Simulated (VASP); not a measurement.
# MnAu (Pm-3m) in VASP: single point with LDA

Aim: the single point of MnAu with LDA.

Program: VASP 6.6.1. These are calculated values, not measurements. Logs are shortened: lines on timing, memory, paths and dates and some standing lists are left out, and cuts for length are marked.

## 1. The cell of the first run

It takes space group Pm-3m (No. 221, cubic). Conventional cell: a = 3.208 Å, b = 3.208 Å, c = 3.208 Å, α = 90.00°, β = 90.00°, γ = 90.00°. Mn (site symmetry m-3m) has 8 Au at 2.78 Å and 6 Mn at 3.21 Å within 3.7 Å. Au (site symmetry m-3m) has 8 Mn at 2.78 Å and 6 Au at 3.21 Å within 3.7 Å.

## 2. Single point, LDA, collinear spin, ferromagnetic start

File INCAR:

```
SYSTEM = MnAu
PREC     = Accurate       ! precision mode
ENCUT    = 520            ! plane-wave cutoff, eV
EDIFF    = 1E-6           ! SCF threshold, eV
ISMEAR   = -1             ! smearing method
SIGMA    = 0.1            ! smearing width, eV
LREAL    = .False.        ! projectors in reciprocal space
LASPH    = .True.         ! aspherical terms in the spheres
NELM     = 150            ! most SCF steps
ALGO     = Normal         ! electronic algorithm
ISIF     = 2              ! what is computed and relaxed
LWAVE    = .False.        ! write WAVECAR
LCHARG   = .False.        ! write CHGCAR
ISPIN    = 2              ! spin polarisation
MAGMOM   = 3.5 3.5 0 0    ! initial moments
LORBIT   = 11             ! projections on sites
LMAXMIX  = 4              ! l up to which the mixer works
GGA      = CA             ! functional
NBANDS   = 36             ! bands
```

File KPOINTS:

```
regular mesh
0
Gamma
  10 10 10
  0 0 0
```

File POSCAR:

```
MnAu
1.0
   -3.2077580700      0.0000000000     -3.2077580700
    0.0000000000     -3.2077580700     -3.2077580700
   -3.2077580700     -3.2077580700      0.0000000000
Mn Au
2 2
Direct
    0.2500000000      0.2500000000      0.2500000000
    0.7500000000      0.7500000000      0.7500000000
    0.5000000000      0.5000000000      0.5000000000
    0.0000000000      0.0000000000      0.0000000000
```

Potentials or basis: VASP PAW LDA potentials, release 64 (Mn_pv, Au).

On the command line:

```bash
$ cat potpaw_LDA.64/Mn_pv/POTCAR potpaw_LDA.64/Au/POTCAR > POTCAR
$ mpirun -np 1 vasp_std > vasp.out
```

OUTCAR:

```text
SYSTEM = MnAu
   PREC = Accurate
   ENCUT = 520
   EDIFF = 1E-6
   ISMEAR = -1
   LREAL = .False.
   LASPH = .True.
   NELM = 150
   ISIF = 2
   ISPIN = 2
   LORBIT = 11
   GGA = CA

 ion  position               nearest neighbor table
   1  0.250  0.250  0.250-   4 2.78   4 2.78   4 2.78   3 2.78   4 2.78   3 2.78   3 2.78   3 2.78

   2  0.750  0.750  0.750-   3 2.78   3 2.78   3 2.78   3 2.78   4 2.78   4 2.78   4 2.78   4 2.78

   3  0.500  0.500  0.500-   1 2.78   1 2.78   1 2.78   1 2.78   2 2.78   2 2.78   2 2.78   2 2.78
                             4 3.21   4 3.21   4 3.21   4 3.21   4 3.21   4 3.21
   4  0.000  0.000  0.000-   2 2.78   2 2.78   2 2.78   1 2.78   2 2.78   1 2.78   1 2.78   1 2.78
                             3 3.21   3 3.21   3 3.21   3 3.21   3 3.21   3 3.21

  LATTYP: Found a face centered cubic cell.
 ALAT       =     6.4155161400

  Lattice vectors:

 A1 = (  -3.2077580700,   0.0000000000,  -3.2077580700)
 A2 = (   0.0000000000,  -3.2077580700,  -3.2077580700)
 A3 = (  -3.2077580700,  -3.2077580700,   0.0000000000)

Analysis of symmetry for initial positions (statically):
=====================================================================
 Subroutine PRICEL returns following result:

  LATTYP: Found a simple cubic cell.
 ALAT       =     3.2077580700
[... 12 lines left out ...]
 Subroutine GETGRP returns: Found 48 space group operations
 (whereof 48 operations were pure point group operations)
 out of a pool of 48 trial point group operations.

The static configuration has the point symmetry O_h .

Analysis of symmetry for dynamics (positions and initial velocities):
=====================================================================
 Subroutine PRICEL returns following result:

  LATTYP: Found a simple cubic cell.
 ALAT       =     3.2077580700
[... 12 lines left out ...]
 Subroutine GETGRP returns: Found 48 space group operations
 (whereof 48 operations were pure point group operations)
 out of a pool of 48 trial point group operations.

The dynamic configuration has the point symmetry O_h .

Analysis of structural, dynamic, and magnetic symmetry:
=====================================================================
 Subroutine PRICEL returns following result:

  LATTYP: Found a simple cubic cell.
 ALAT       =     3.2077580700
[... 12 lines left out ...]
 Subroutine GETGRP returns: Found 48 space group operations
 (whereof 48 operations were pure point group operations)
 out of a pool of 48 trial point group operations.

The overall configuration has the point symmetry O_h .

 Subroutine INISYM returns: Found 48 space group operations
 (whereof 48 operations are pure point group operations),
 and found     2 'primitive' translations

----------------------------------------------------------------------------------------

                                     Primitive cell

  volume of cell :      33.0069

  direct lattice vectors                    reciprocal lattice vectors
     0.000000000  3.207758070  0.000000000     0.000000000  0.311744208  0.000000000
     0.000000000  0.000000000 -3.207758070     0.000000000  0.000000000 -0.311744208
    -3.207758070  0.000000000  0.000000000    -0.311744208  0.000000000  0.000000000

  length of vectors
     3.207758070  3.207758070  3.207758070     0.311744208  0.311744208  0.311744208

  position of ions in fractional coordinates (direct lattice)
     0.500000000  0.500000000  0.500000000
     0.000000000  0.000000000  0.000000000

  ion indices of the primitive-cell ions
   primitive index   ion index
                 1           1
                 2           3

----------------------------------------------------------------------------------------

 KPOINTS: regular mesh

Automatic generation of k-mesh.
 Grid dimensions read from file:
 generate k-points for:   10   10   10

 Generating k-lattice:

  Cartesian coordinates                     Fractional coordinates (reciprocal lattice)
    -0.015587210  0.015587210 -0.015587210     0.100000000  0.000000000  0.000000000
     0.015587210 -0.015587210 -0.015587210     0.000000000  0.100000000  0.000000000
    -0.015587210 -0.015587210  0.015587210     0.000000000  0.000000000  0.100000000

  Length of vectors
     0.026997840  0.026997840  0.026997840

  Shift w.r.t. Gamma in fractional coordinates (k-lattice)
     0.000000000  0.000000000  0.000000000

 Subroutine IBZKPT returns following result:
 ===========================================

 Found     47 irreducible k-points:

 Following reciprocal coordinates:
            Coordinates               Weight
  0.000000  0.000000  0.000000      1.000000
  0.100000  0.000000  0.000000      8.000000
  0.200000  0.000000  0.000000      8.000000
  0.300000  0.000000  0.000000      8.000000
  0.400000  0.000000  0.000000      8.000000
  0.500000  0.000000  0.000000      4.000000
[... 16 lines left out ...]
  0.300000  0.300000  0.000000      6.000000
  0.400000  0.300000  0.000000     24.000000
 [... further k-points ...]
   k-points           NKPTS =     47   k-points in BZ     NKDIM =     47   number of bands    NBANDS=     36
   number of dos      NEDOS =    301   number of ions     NIONS =      4
   total plane-waves  NPLWV =  46656
   dimension x,y,z NGX =    36 NGY =   36 NGZ =   36
   dimension x,y,z NGXF=    72 NGYF=   72 NGZF=   72
   ions per type =               2   2
   NGX,Y,Z   is equivalent  to a cutoff of  13.19, 13.19, 13.19 a.u.
   NGXF,Y,Z  is equivalent  to a cutoff of  26.39, 26.39, 26.39 a.u.
 SYSTEM =  MnAu
   PREC   = accura    normal or accurate (medium, high low for compatibility)
   ISTART =      0    job   : 0-new  1-cont  2-samecut
   ICHARG =      2    charge: 1-file 2-atom 10-const
   ISPIN  =      2    spin polarized calculation?
   LNONCOLLINEAR =      F non collinear calculations
   LSORBIT =      F    spin-orbit coupling
   LASPH  =      T    aspherical Exc in radial PAW
   ENCUT  =  520.0 eV  38.22 Ry    6.18 a.u.   8.43  8.43  8.43*2*pi/ulx,y,z
   NELM   =    150;   NELMIN=  2; NELMDL= -5     # of ELM steps
   EDIFF  = 0.1E-05   stopping-criterion for ELM
   LREAL  =      F    real-space projection
   EDIFFG = 0.1E-04   stopping-criterion for IOM
   NSW    =      0    number of steps for IOM
   IBRION =     -1    ionic relax: 0-MD 1-quasi-New 2-CG
   NFREE  =      0    steps in history (QN), initial steepest desc. (CG)
   ISIF   =      2    stress and relaxation
   ISYM   =      2    0-nonsym 1-usesym 2-fastsym
   POTIM  = 0.5000    time-step for ionic-motion
   TEBEG  =    0.0;   TEEND  =   0.0 temperature during run
   PSTRESS=    0.0 pullay stress
   NELECT =      48.0000    total number of electrons
   NUPDOWN=      -1.0000    fix difference up-down
   EMIN   =  10.00;   EMAX   =-10.00  energy-range for DOS
   EFERMI =   0.00;   METHOD = LEGACY
   ISMEAR =    -1;   SIGMA  =   0.10  broadening in eV -4-tet -1-fermi 0-gaus
   EFERMI_NEDOS =   21; number of points for ismear=-14 and -15
   IALGO  =     38    algorithm
   IMIX   =      4    mixing-type and parameters
     AMIX     =   0.40;   BMIX     =  1.00
     AMIX_MAG =   1.60;   BMIX_MAG =  1.00
  volume/ion in A,a.u.               =      16.50       111.37
  Fermi-wavevector in a.u.,A,eV,Ry     =   1.472121  2.781906 29.485751  2.167142
  Thomas-Fermi vector in A             =   2.587174
   LORBIT       =     11    0 simple, 1 ext, 2 COOP (PROOUT), +10 PAW based schemes
   GGA     = CA    functional components
   LHFCALC =     F    Hartree Fock is set to
   AEXX    =    0.0000 exact exchange contribution
   IVDW    =     0    specifies the selected vdW correction
   LEPSILON=     F    determine dielectric tensor
   LRPA    =     F    only Hartree local field effects (RPA)
 spin polarized calculation
  energy-cutoff  :      520.00
  volume of cell :       66.01
 maximum number of plane-waves:      1807
 NGX is ok and might be reduce to    36
   NGX = 17   NGY = 17   NGZ = 17

 number of electron      47.9999987 magnetization       7.9788697

 Free energy of the ion-electron system (eV)
  ---------------------------------------------------
  ext. energy  EPLUGINS =         0.00000000
  ---------------------------------------------------
  free energy    TOTEN  =       -27.67764072 eV

  energy without entropy =      -27.57631081  energy(sigma->0) =      -27.62697576

 E-fermi :   8.1737     XC(G=0): -12.5152

 val. band max:        8.1624775443   @ k =  -0.2000   0.3000   0.1000
 cond. band min:       8.1768430943   @ k =   0.5000   0.4000   0.1000
 fundamental gap:      0.0143655500
 Fermi energy:         8.1736733470

 spin component 1

 k-point     1 :       0.0000    0.0000    0.0000
  band No.  band energies     occupation
      1     -41.2816      1.00000
      2     -41.2816      1.00000
      3     -41.2816      1.00000
      4     -41.2605      1.00000
      5     -41.2605      1.00000
      6     -41.2605      1.00000
[... 925 lines left out ...]
     35      19.0193      0.00000
     36      20.1652      0.00000

 [... further k-points ...]

 spin component 2

 k-point     1 :       0.0000    0.0000    0.0000
  band No.  band energies     occupation
      1     -37.6154      1.00000
      2     -37.6154      1.00000
      3     -37.6154      1.00000
      4     -37.5896      1.00000
      5     -37.5896      1.00000
      6     -37.5896      1.00000
[... 925 lines left out ...]
     35      19.6813      0.00000
     36      20.7273      0.00000

 [... further k-points ...]

------------------------ aborting loop because EDIFF is reached ----------------------------------------

  FORCE on cell =-STRESS in cart. coord.  units (eV):
  Direction    XX          YY          ZZ          XY          YZ          ZX
  --------------------------------------------------------------------------------------
  -------------------------------------------------------------------------------------
  Total       -4.7548523     -4.7548523     -4.7548523     -0.0000000     -0.0000000      0.0000000
  in kB     -115.4018582   -115.4018582   -115.4018582     -0.0000000     -0.0000000      0.0000000
  external PRESSURE =    -115.4018582 kB  Pullay stress =       0.0000000 kB

 VOLUME and BASIS-vectors are now :
 -----------------------------------------------------------------------------
  energy-cutoff  :      520.00
  volume of cell :       66.01
      direct lattice vectors                 reciprocal lattice vectors
    -3.207758070  0.000000000 -3.207758070    -0.155872104  0.155872104 -0.155872104
     0.000000000 -3.207758070 -3.207758070     0.155872104 -0.155872104 -0.155872104
    -3.207758070 -3.207758070  0.000000000    -0.155872104 -0.155872104  0.155872104

 POSITION                                       TOTAL-FORCE (eV/Angst)
 -----------------------------------------------------------------------------------
     -1.60388     -1.60388     -1.60388         0.000000      0.000000     -0.000000
     -4.81164     -4.81164     -4.81164        -0.000000     -0.000000      0.000000
     -3.20776     -3.20776     -3.20776        -0.000000     -0.000000     -0.000000
      0.00000      0.00000      0.00000         0.000000     -0.000000     -0.000000
 -----------------------------------------------------------------------------------
    total drift:                               -0.000000     -0.000000     -0.000000

  FREE ENERGIE OF THE ION-ELECTRON SYSTEM (eV)
  ---------------------------------------------------
  free  energy   TOTEN  =       -27.6776407227 eV

  energy  without entropy=      -27.5763108066  energy(sigma->0) =      -27.62697576

 total charge

# of ion       s       p       d       tot
------------------------------------------
    1        0.274   6.202   4.962  11.439
    2        0.274   6.202   4.962  11.439
    3        0.664   0.403   8.649   9.715
    4        0.664   0.403   8.649   9.715
--------------------------------------------------
tot          1.876  13.211  27.222  42.309

 magnetization (x)

# of ion       s       p       d       tot
------------------------------------------
    1        0.016   0.014   3.708   3.738
    2        0.016   0.014   3.708   3.738
    3       -0.046  -0.019   0.144   0.079
    4       -0.046  -0.019   0.144   0.079
--------------------------------------------------
tot         -0.060  -0.011   7.704   7.634
```

It took 2.4 min on 1 thread of Intel Xeon Platinum 8559C (Emerald Rapids), shared host; peak memory 0.29 GiB.

Results:

```yaml
Free_energy: -27.6776 eV
Pressure: -11.5 GPa
Band_gap_on_the_k_mesh: zero (filled and empty bands overlap)
Net_moment: 7.98 μB per cell
Site_moments: Mn +3.74; Au +0.08 μB
Valence_electrons_inside_the_program's_atomic_spheres: Mn 11.44; Au 9.71
```

Caveat: spin-orbit coupling is left out, which moves the levels of the heavy elements.
